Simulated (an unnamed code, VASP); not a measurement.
## Cross-check of CuF2 (CuF2 monolayer) between VASP and the unnamed code

Wanted: the spread between two codes on one cell, functional and k mesh. The cell is taken from a series of runs on this material, whose earlier steps may have relaxed, scaled, displaced or heated it; both programs get it as it stands.

Method: plane waves, with VASP 6.6.1 beside it; single point at LDA, DFT+U, in the unnamed code.

## Step 1: The structure

The cell holds 6 atoms: 2 Cu and 4 F. Cell: a = 5.279 Å, b = 7.466 Å, c = 15.000 Å, α = 90.0°, β = 90.0°, γ = 45.0°. It derives from CuF2. One layer cut from the bulk crystal, unrelaxed. Vacuum lies along c.

## Step 2: unnamed code: single point, LDA, DFT+U

The unnamed code runs on its default PAW (the set named soft_2) files.

With cell and atoms fixed, the geometry can't cause a difference; cores, projectors, grids and the points listed under the comparison can.

Input file input.yaml:

```yaml
crystal:
  lattice:
    - [3.732798, 3.732798, 0.0]
    - [0.0, 7.465596, 0.0]
    - [0.0, 0.0, 15.0]
  atoms:
    - { symbol: Cu, position: [0.0, 0.0, 0.5], spin: 1.0 }
    - { symbol: Cu, position: [0.0, 0.5, 0.5], spin: 1.0 }
    - { symbol: F, position: [0.5, 0.75, 0.5] }
    - { symbol: F, position: [0.5, 0.25, 0.5] }
    - { symbol: F, position: [0.0, 0.25, 0.5] }
    - { symbol: F, position: [0.0, 0.75, 0.5] }
magnetization:
  spin_polarized: true
kpoints:
  mp_grid: { grid: [9, 9, 1] }
hamiltonian:
  xc: lda
  hubbard:
    sites:
      - { species: Cu, l: d, u_eff: 9.0 }
      - { site: 0, l: d, u_eff: 9.0, starting_ns: [{ spin: up, occupation_matrix: cu1_major }, { spin: down, occupation_matrix: cu1_minor }] }
      - { site: 1, l: d, u_eff: 9.0, starting_ns: [{ spin: up, occupation_matrix: cu1_major }, { spin: down, occupation_matrix: cu1_minor }] }
    projectors: ortho-atomic
    occupation_matrices:
      cu1_major:
        matrix:
          - [0.988, 0.0, 0.0, 0.0, 0.0]
          - [0.0, 0.996, 0.0, 0.0, 0.0]
          - [0.0, 0.0, 0.996, 0.0, 0.0]
          - [0.0, 0.0, 0.0, 0.992, 0.0]
          - [0.0, 0.0, 0.0, 0.0, 0.995]
      cu1_minor:
        matrix:
          - [0.987, 0.0, 0.0, 0.0, 0.0]
          - [0.0, 0.997, 0.0, 0.0, 0.0]
          - [0.0, 0.0, 0.997, 0.0, 0.0]
          - [0.0, 0.0, 0.0, 0.207, 0.0]
          - [0.0, 0.0, 0.0, 0.0, 0.996]
scf:
  occupations: { method: fermi_dirac, width: 0.05 }
output:
  eigenvalues: true
```

Command:

```bash
dft run input.yaml --threads 4 --pin off --max-ram 8192MiB --backend cpu --events-out ev --progress --plain --runs-dir out
```

Numbers of over 12 decimals in the logs are rounded to 6 here.

What it wrote:

```text
Engine: dft, aarch64-unknown-linux-gnu
Pseudopotentials: kind: paw
Pseudopotential: Cu, paw, valence charge 19, recommended cutoff 420 eV (normal), Cu.paw
Pseudopotential: F, paw, valence charge 7, recommended cutoff 420 eV (normal), F.paw
Functional definition: SPW92
  exchange = slater_x
  correlation = pw_c
Crystal: 6 atoms, lattice volume = 418.013 Å³
Basis set: ecut = 420 eV, 8171 PW (Γ)
Bands: 41, of which v1, the nominal top of the filled ones, is band 33 counted from 1 (32 counted from 0)
Symmetry: 32 space group operations
Space group: P4/mmm (ITA 123), of the structure as read, at distance tolerance 7.5e-5 Å
Magnetic group: BNS 123.339 (UNI 999), of the structure as read, at distance tolerance 7.5e-5 Å
k-points: 15 of 81
Non-local potential: Cu, projectors of the file, l = 0: 3, l = 1: 2, l = 2: 3, l = 3: 1
Non-local potential: F, projectors of the file, l = 0: 2, l = 1: 2, l = 2: 1
PAW form: soft (Blöchl's): semilocal exchange-correlation on the pseudo side does not see the compensation charge
PAW frozen core: Cu, regenerated for the run's functional, and the local potential with it (the file was generated under x = pbe(κ = 0.804, μ = 0.219515), c = pbe(β = 0.066725))
PAW frozen core: F, regenerated for the run's functional, and the local potential with it (the file was generated under x = pbe(κ = 0.804, μ = 0.219515), c = pbe(β = 0.066725))
PAW one-centre angular grid: Cu, 590 points (default); XC on 64 Gauss nodes
PAW one-centre angular grid: F, 110 points (default); XC on 64 Gauss nodes
Initial density: superposition of atomic densities (neutral atoms: chi_scale 0, normalization atom)
Starting moments: Σ|m| = 2 μB on 2 of 6 sites
Initial wavefunctions: pseudopotential atomic-orbital guess
Functional: x = slater, c = lda
SCF iter   1: F=—  HF=-16287.256333 eV  |F-HF|=—  |Δ(HF+E_count)|=         —  Δρ=4.71e-2 (↑3.95e-2 ↓4.71e-2)  dr2=2.39e1  dr2_m=5.37e-1  M=2.000 μB ∫|m|=2.102 μB  β_m=1.00  ethr=3.10e-3  ⟨swp⟩=6.8  Hψ=5113  notcnv=0
preconditioner: auto → Resta (q_TF=auto, 2.006 Å⁻¹)  ε∞=1.8  [insulator: Δε(μ)=3.306 eV  Ē_g=14.745 eV  σ=0.050 eV  W_gap=1.00  n_scr=56 (ndim 8)  ℏωp=12.8 eV  f_vac=0.769  D(μ)=0.00/eV (n_scr^D=0)  ε∞_Penn≈1.8  vacuum switching on, ρ_ref=1.6e-2 e/Å³]
spin=Collinear: Resta preconditioning applied to the charge; magnetization (m = ρ↑ − ρ↓) channel mixes plain (no charge-response kernel on spin).
SCF iter   2: F=—  HF=-16280.749679 eV  |F-HF|=—  |Δ(HF+E_count)|=    6.51e0  Δρ=1.32e-2 (↑1.32e-2 ↓1.14e-2)  dr2=2.09e0  dr2_m=1.96e-2  M=2.000 μB ∫|m|=2.087 μB  β_m=0.30  ethr=3.10e-3  ⟨swp⟩=3.6  Hψ=3043  notcnv=0  defer=93
SCF iter   3: F=—  HF=-16280.030048 eV  |F-HF|=—  |Δ(HF+E_count)|=   7.20e-1  Δρ=8.41e-3 (↑8.41e-3 ↓8.37e-3)  dr2=5.66e-1  dr2_m=2.43e-2  M=2.000 μB ∫|m|=2.080 μB  β_m=0.30  ethr=3.10e-3  ⟨swp⟩=2.4  Hψ=2015  notcnv=0  defer=87
SCF iter   4: F=—  HF=-16279.734912 eV  |F-HF|=—  |Δ(HF+E_count)|=   2.95e-1  Δρ=3.90e-3 (↑2.21e-3 ↓3.90e-3)  dr2=1.98e-2  dr2_m=2.55e-2  M=2.000 μB ∫|m|=2.074 μB  β_m=0.30  ethr=8.58e-4  ⟨swp⟩=3.0  Hψ=2173  notcnv=0  defer=81
SCF iter   5: F=—  HF=-16279.769894 eV  |F-HF|=—  |Δ(HF+E_count)|=   3.50e-2  Δρ=2.64e-3 (↑1.58e-3 ↓2.64e-3)  dr2=4.72e-3  dr2_m=1.57e-2  M=2.000 μB ∫|m|=2.074 μB  β_m=0.30  ethr=3.00e-5  ⟨swp⟩=2.1  Hψ=2235  notcnv=0  defer=78
SCF iter   6: F=—  HF=-16279.789322 eV  |F-HF|=—  |Δ(HF+E_count)|=   1.94e-2  Δρ=1.72e-3 (↑1.33e-3 ↓1.72e-3)  dr2=1.14e-3  dr2_m=8.49e-3  M=2.000 μB ∫|m|=2.074 μB  β_m=0.30  ethr=7.15e-6  ⟨swp⟩=2.0  Hψ=1341  notcnv=0  defer=78
SCF iter   7: F=—  HF=-16279.798629 eV  |F-HF|=—  |Δ(HF+E_count)|=   9.31e-3  Δρ=1.11e-3 (↑1.11e-3 ↓1.10e-3)  dr2=2.18e-5  dr2_m=4.69e-3  M=2.000 μB ∫|m|=2.074 μB  β_m=0.30  ethr=1.73e-6  ⟨swp⟩=2.4  Hψ=2166  notcnv=0  defer=78
SCF iter   8: F=—  HF=-16279.803351 eV  |F-HF|=—  |Δ(HF+E_count)|=   4.72e-3  Δρ=8.35e-4 (↑8.32e-4 ↓8.35e-4)  dr2=7.47e-6  dr2_m=2.66e-3  M=2.000 μB ∫|m|=2.074 μB  β_m=0.30  ethr=3.30e-8  ⟨swp⟩=2.0  Hψ=2188  notcnv=0  defer=78
Mixer restart at iter 8: flushing history
spin-set hold released at iteration 8 (site moments contracting): the magnetisation degrees of freedom join the quasi-Newton model from the next iteration; the mixer history was flushed
SCF iter   9: F=—  HF=-16279.805697 eV  |F-HF|=—  |Δ(HF+E_count)|=   2.35e-3  Δρ=6.34e-4 (↑6.22e-4 ↓6.34e-4)  dr2=5.38e-6  dr2_m=1.51e-3  M=2.000 μB ∫|m|=2.075 μB  β_m=0.65  ethr=1.13e-8  ⟨swp⟩=2.7  Hψ=2294  notcnv=0  defer=78
SCF iter  10: F=—  HF=-16279.808127 eV  |F-HF|=—  |Δ(HF+E_count)|=   2.43e-3  Δρ=6.11e-5 (↑6.11e-5 ↓4.92e-5)  dr2=7.38e-7  dr2_m=1.12e-5  M=2.000 μB ∫|m|=2.076 μB  β_m=0.82  ethr=8.14e-9  ⟨swp⟩=3.0  Hψ=2939  notcnv=0  defer=78
SCF iter  11: F=—  HF=-16279.808136 eV  |F-HF|=—  |Δ(HF+E_count)|=   9.73e-6  Δρ=4.72e-5 (↑1.34e-5 ↓4.72e-5)  dr2=8.02e-6  dr2_m=1.62e-6  M=2.000 μB ∫|m|=2.077 μB  β_m=0.85  ethr=1.12e-9  ⟨swp⟩=2.5  Hψ=2316  notcnv=0  defer=78
SCF iter  12: F=—  HF=-16279.808138 eV  |F-HF|=—  |Δ(HF+E_count)|=   1.28e-6  Δρ=3.12e-5 (↑2.83e-5 ↓3.12e-5)  dr2=8.15e-6  dr2_m=7.53e-8  M=2.000 μB ∫|m|=2.077 μB  β_m=0.64  ethr=1.12e-9  ⟨swp⟩=3.0  Hψ=2595  notcnv=0  defer=78
iter 13 did not close the SCF: its close was put off for the exchange–correlation potential of the local minority spin (scf_convergence_deferred on its scf_iter line)
SCF iter  13: F=-16279.808135 eV  HF=-16279.808135 eV  |F-HF|=1.74e-9  |Δ(HF+E_count)|=   3.18e-6  Δρ=1.09e-6 (↑7.98e-7 ↓1.09e-6)  dr2=6.34e-9  dr2_m=1.40e-9  M=2.000 μB ∫|m|=2.077 μB  β_m=0.82  ethr=1.52e-10  ⟨swp⟩=9.4  Hψ=5397  notcnv=0
iter 14 met the thresholds in force, and the SCF goes on: an eigenvalue changes by 2.61 meV, over its tolerance of 1.00 meV (output.eigenvalues, Limitations)
SCF iter  14: F=-16279.808135 eV  HF=-16279.808135 eV  |F-HF|=2.61e-9  |Δ(HF+E_count)|=   6.68e-9  Δρ=5.32e-7 (↑5.00e-7 ↓5.32e-7)  dr2=2.22e-9  dr2_m=1.54e-11  M=2.000 μB ∫|m|=2.077 μB  β_m=0.65  ethr=9.60e-12  ⟨swp⟩=1.0  Hψ=3252  notcnv=0
SCF iter  15: F=-16279.808135 eV  HF=-16279.808135 eV  |F-HF|=2.91e-11  |Δ(HF+E_count)|=  8.84e-10  Δρ=9.34e-8 (↑9.34e-8 ↓8.03e-8)  dr2=5.73e-11  dr2_m=8.51e-12  M=2.000 μB ∫|m|=2.077 μB  ethr=3.37e-12  ⟨swp⟩=1.0  Hψ=3282  notcnv=0
SCF 1 converged in 15 iterations: F = -16279.808135 eV  dr2 = 5.73e-11
  greatest PAW one-centre occupation: 1.000 electrons in one spin orbital (limit 2), on the Cu atom at site 1 (counted from 0), in its partial waves of l = 0
SCF converged after 15 iterations
an eigenvalue changed by more than its tolerance at an iteration that met the thresholds in force, so the SCF went on 1 time: the last check found none over its tolerance
Magnetization: 2.0000 μB (34.0000 up, 32.0000 down)
Absolute magnetization: 2.0436 μB (∫|ρ↑−ρ↓|, with the PAW one-centre terms)
Spin contamination: 0.0010 ħ² per cell (⟨S²⟩ above its minimum at these occupations)
Per-site moments (μB) at R_I (Å): [(0.810321, 0.769890), (0.810321, 0.769890), (0.075669, 0.769890), (0.075669, 0.769890), (0.075669, 0.769890), (0.075669, 0.769890)]
Free energy (F): -16279.808135 eV
Harris-Foulkes:  -16279.808135 eV  (|F-HF|=2.91e-11)
Internal energy: -16279.808134 eV  (E = F + TS)
E sigma→0 (E₀):  -16279.808135 eV
Entropy (-TS):   -0.000000 eV (-0.000 meV/atom)
Fermi energy:    -4.657303 eV
--- Per-component energies (eV) ---
  E_band       = -1978.118525
  E_kinetic    = 1405.055465
  E_local      = -41746.335897  (includes V_loc(G=0)·N_el)
  E_nonlocal   = 1081.848920
  E_hartree    = 19563.937832
  E_xc         = -482.332720
  E_vxc        = -624.715325  (∫ρ·V_xc dr)
  E_hubbard    = 1.971912  (on-site DFT+U / exact-exchange correction)
  E_vhub       = -78.415980  (the Hubbard potential's part of the band-sum identity)
  E_paw        = -3922.098411  (= ΣΔE_a)
  E_vpaw       = -1143.440156  (= ΣTr[D̂ρ^β])
  E_aug_tail   = 0.008157  (compensation charges beyond the density's cutoff)
  E_ewald      = 7816.784281
  E_core_change = 1.352327  (= ΣΔE_core)
  E_smearing   = -0.000000  (= −TS)
  E_closure    = -0.000000  (closes the sum)
  Σ components = -16279.808135   (vs F -16279.808135, Δ=0.00e0)
--- Specified on-site occupations, and those of the state reported ---
  electrons in the specified blocks: 18.3020 specified, 18.3022 found
  site 0 (l=d) ↑: largest change of an orbital's occupation 0.0003; electrons 4.9670 specified, 4.9676 found; spectral distance 0.0006
  site 1 (l=d) ↑: largest change of an orbital's occupation 0.0003; electrons 4.9670 specified, 4.9676 found; spectral distance 0.0006
  site 0 (l=d) ↓: largest change of an orbital's occupation 0.0003; electrons 4.1840 specified, 4.1835 found; spectral distance 0.0003
  site 1 (l=d) ↓: largest change of an orbital's occupation 0.0003; electrons 4.1840 specified, 4.1835 found; spectral distance 0.0003
--- Band table (eV; the first three rows and the last of 30) ---
  k-point 0 ↑: bands = [... 29 lower, -6.8442, -6.8431, -6.8431, -6.0880, -5.3914, -0.8951, 1.2772, 2.0191, ... 4 higher]
  k-point 1 ↑: bands = [... 29 lower, -6.8862, -6.8504, -6.8164, -6.1287, -5.4941, -0.7801, 1.3235, 2.0880, ... 4 higher]
  k-point 2 ↑: bands = [... 29 lower, -7.0065, -6.8691, -6.7383, -6.2694, -5.7625, -0.4564, 1.4597, 2.2943, ... 4 higher]
  k-point 14 ↓: bands = [... 29 lower, -6.6947, -6.5595, -6.5413, -3.1575, -3.0773, 1.8703, 2.0939, 2.4658, ... 4 higher]
Occupation matrices written to <dir>
```

Wall time 11 s (4 threads of Arm Neoverse V2, shared host); peak memory 1 GiB.

In the SCF lines HF is the Harris–Foulkes energy and dr2 the Hartree energy of the density residual, in eV; the loop may stop once dr2 is under the threshold and the program's other checks hold. Hψ counts applications of the Hamiltonian.

(Continued in part 2 of 3.)

[Lines on the potential files, build, host, timing and source positions are cut from VASP's logs without a mark.]

[Logs are printed without paths, hosts, clocks, repeated set-up lines and the standing remarks that a program may print on its own settings, such as how far it seeks lower states.]

[Hosts, paths, dates, database ids (printed as entryN), source tags and the programs' standing remarks are cut or masked in the printed files.]
